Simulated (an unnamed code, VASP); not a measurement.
# SnO2 (amorphous SnO2): VASP beside the unnamed code

One calculation is typed for both programs; each brings its own data sets. How far apart do they land? The cell is taken from a series of runs on this material, whose earlier steps may have relaxed, scaled, displaced or heated it; both programs get it as it stands.

Program: the unnamed code. Level of theory: plane waves, with VASP 6.6.1 beside it; PBE. Results are calculated unless marked as measured.

### Step 1. Starting point

The cell holds 72 atoms: 24 Sn and 48 O. Cell: a = 9.851 Å, b = 9.851 Å, c = 9.851 Å, α = 90.0°, β = 90.0°, γ = 90.0°. As first built, before any earlier steps moved the atoms or strained the cell (in the runner's words): 72 atoms (24 Sn, 48 O) placed at random at 6.03 g/cm^3, melted at 5000 K for 10 ps at fixed volume with the Morse and Coulomb pair potential with partial charges (Pedone, Malavasi, Menziani, Cormack and Segre, J. Phys. Chem. B 110, 11780 (2006)). Quenched from 5000 K to 300 K at 50 K/ps and fixed volume, held 10 ps at zero pressure, then minimised at fixed cell.

### Step 2. VASP: single point, PBE

A single point takes one fixed geometry, so differences don't come from the geometry; what else differs is listed under the comparison.

Lines of VASP's logs that name or quote its potential files are left out.

Contents of INCAR:

```
SYSTEM = SnO2
PREC = Accurate
ENCUT = 600
EDIFF = 1E-06
NELM = 120
ISMEAR = 0
SIGMA = 0.01
LREAL = Auto
ALGO = Normal
GGA = PE
NBANDS = 368
LORBIT = 11
LWAVE = .FALSE.
LCHARG = .FALSE.
ISIF = 2
LASPH = .TRUE.
GGA_COMPAT = .FALSE.
EFERMI = MIDGAP
NCORE = 2
```

Contents of POSCAR:

```
SnO2
1.0
    9.8508900000      0.0000000000      0.0000000000
    0.0000000000      9.8508900000      0.0000000000
    0.0000000000      0.0000000000      9.8508900000
Sn O
24 48
Direct
    0.7286900000      0.6762600000      0.3414600000
    0.0440800000      0.2177100000      0.4310400000
    0.5111700000      0.1957900000      0.0908100000
    0.7589500000      0.4658300000      0.5762500000
    0.2312400000      0.6864000000      0.3694600000
    0.4750600000      0.7142800000      0.5933000000
    0.9867200000      0.2093700000      0.9543800000
    0.1997800000      0.4976900000      0.7814900000
    0.2234000000      0.0455900000      0.1864300000
    0.5773100000      0.9961900000      0.4832300000
    0.8184800000      0.0141000000      0.2369800000
    0.9969300000      0.7184300000      0.1190800000
    0.8227200000      0.5399800000      0.9401900000
    0.9905800000      0.7013000000      0.6470900000
    0.2517700000      0.8181500000      0.8958300000
    0.3668500000      0.3150300000      0.4554300000
    0.4957700000      0.8650700000      0.1413500000
    0.2052800000      0.9899200000      0.5805000000
    0.4677200000      0.5579800000      0.0637800000
    0.1172900000      0.4248300000      0.1860600000
    0.8087500000      0.9288800000      0.8896900000
    0.8058200000      0.1427100000      0.6352700000
    0.5168400000      0.3918500000      0.7830600000
    0.7513900000      0.3721000000      0.2282600000
    0.8745000000      0.5419600000      0.7434700000
    0.6048100000      0.9524200000      0.2792400000
    0.3785400000      0.0108500000      0.0376800000
    0.3471100000      0.3623400000      0.6514600000
    0.6615200000      0.9327200000      0.0335700000
    0.3767700000      0.1912600000      0.2410400000
    0.8502700000      0.7430000000      0.9761400000
    0.7015400000      0.1719600000      0.1727700000
    0.3510700000      0.4535000000      0.9184800000
    0.8817300000      0.8513300000      0.7150700000
    0.6167400000      0.5170700000      0.9294500000
    0.4076400000      0.9097500000      0.5649100000
    0.5428600000      0.2133400000      0.4638600000
    0.0868600000      0.3248300000      0.8157900000
    0.8426800000      0.3532000000      0.0119000000
    0.8649000000      0.8159400000      0.2501300000
    0.5558200000      0.3918700000      0.1702500000
    0.6433700000      0.0165700000      0.6890700000
    0.3645100000      0.7077100000      0.7613000000
    0.0335600000      0.0484300000      0.2944300000
    0.1345200000      0.8773600000      0.0617100000
    0.8705700000      0.6227900000      0.4925300000
    0.3795300000      0.5934500000      0.4647300000
    0.5038400000      0.2215200000      0.8955500000
    0.1358900000      0.8120200000      0.5127700000
    0.2422400000      0.1379900000      0.4541900000
    0.1555600000      0.2404800000      0.0789100000
    0.6968200000      0.3120000000      0.7119000000
    0.8944800000      0.0395600000      0.0498800000
    0.1074500000      0.6934600000      0.8346100000
    0.3190600000      0.8796100000      0.3033500000
    0.7745300000      0.0689100000      0.4433300000
    0.8698400000      0.1198600000      0.8228700000
    0.1952600000      0.9789200000      0.7798900000
    0.9508400000      0.3283400000      0.2767600000
    0.1306400000      0.5603800000      0.5964700000
    0.3040900000      0.5297500000      0.1928200000
    0.0388200000      0.5364400000      0.0278900000
    0.6795200000      0.4658800000      0.3868300000
    0.5836800000      0.5422200000      0.6430000000
    0.0637100000      0.6288100000      0.2872900000
    0.5513400000      0.6763500000      0.2069800000
    0.0211600000      0.0859000000      0.5990500000
    0.8101600000      0.5660200000      0.1749400000
    0.6440100000      0.7878600000      0.4934100000
    0.8823100000      0.3060000000      0.5295000000
    0.3708500000      0.7403000000      0.0353300000
    0.1801600000      0.3815300000      0.3890500000
```

Contents of KPOINTS:

```
Automatic mesh
0
Gamma
1 1 1
0 0 0
```

PAW data sets: Sn_d and O (PBE family, release 64).

On the command line:

```
$ mpirun -np 8 vasp_gam
```

Numbers of over 12 decimals in the logs are rounded to 6 here.

Output:

```text
[banner, memory and clock lines left out]
running    8 mpi-ranks, on    1 nodes
[...]
LDA part: xc-table for (Slater+PW92), standard interpolation
 POSCAR, INCAR and KPOINTS ok, starting setup
[...]
entering main loop
       N       E                     dE             d eps       ncg     rms          rms(c)
DAV:   1     0.188789311032E+05    0.18879E+05   -0.26599E+05   744   0.327E+03
DAV:   2     0.444100828165E+04   -0.14438E+05   -0.13835E+05   736   0.104E+03
DAV:   3     0.197760843241E+03   -0.42432E+04   -0.39676E+04   768   0.402E+02
DAV:   4    -0.462254557486E+03   -0.66002E+03   -0.63716E+03   864   0.166E+02
[...]
DAV:  18    -0.426139045556E+03   -0.29430E-04   -0.69292E-05  1000   0.427E-02    0.109E-02
DAV:  19    -0.426139052146E+03   -0.65905E-05   -0.43465E-05   896   0.237E-02    0.607E-03
DAV:  20    -0.426139051492E+03    0.65449E-06   -0.30134E-06   584   0.800E-03
   1 F= -.42613905E+03 E0= -.42613905E+03  d E =0.000000E+00
```

From OUTCAR (step 2):

```text
 POSITION                                       TOTAL-FORCE (eV/Angst)
 -----------------------------------------------------------------------------------
      7.17825      6.66176      3.36368         0.455171     -0.134146     -1.412683
      0.43423      2.14464      4.24613        -0.631866     -0.171365      0.624193
      5.03548      1.92871      0.89456        -0.202456      0.219685     -0.615931
      7.47633      4.58884      5.67658         1.702137     -0.804472      1.488539
      2.27792      6.76165      3.63951         1.529274      0.937225      0.304166
      4.67976      7.03629      5.84453        -0.018390     -0.536643      1.108365
      9.72007      2.06248      9.40149         0.649563      1.760724      0.191279
      1.96801      4.90269      7.69837        -0.649647     -0.870209     -0.667772
      2.20069      0.44910      1.83650         0.004718     -0.235260      0.234516
      5.68702      9.81336      4.76025         0.227095      1.656602      0.349960
      8.06276      0.13890      2.33446        -0.533125      0.085825      0.578696
      9.82065      7.07717      1.17304        -0.014754      1.653174     -0.403049
      8.10452      5.31928      9.26171         0.307499     -0.351354     -0.074624
      9.75809      6.90843      6.37441         0.597196     -0.307208     -0.049519
[...]
-----------------------------------------------------------------------------------
    total drift:                                0.002951      0.003780     -0.003221

  FREE ENERGIE OF THE ION-ELECTRON SYSTEM (eV)
  ---------------------------------------------------
  free  energy   TOTEN  =      -426.1390514917 eV

  energy  without entropy=     -426.1390514917  energy(sigma->0) =     -426.13905149

[... 2 further parts left out ...]
[key lines of the parts left out:]
E-fermi :   5.3119
```

The run ends at a pressure of 3.69 GPa, with forces up to 2.9 eV/Å.

(Part 1 of 2 ends here.)

[Lines on the potential files, build, host, timing and source positions are cut from VASP's logs without a mark.]

[Logs are printed without paths, hosts, clocks, repeated set-up lines and the standing remarks that a program may print on its own settings, such as how far it seeks lower states.]

[Hosts, paths, dates, database ids (printed as entryN), source tags and the programs' standing remarks are cut or masked in the printed files.]

[VASP runs that did not converge can be left out without a line of their own.]
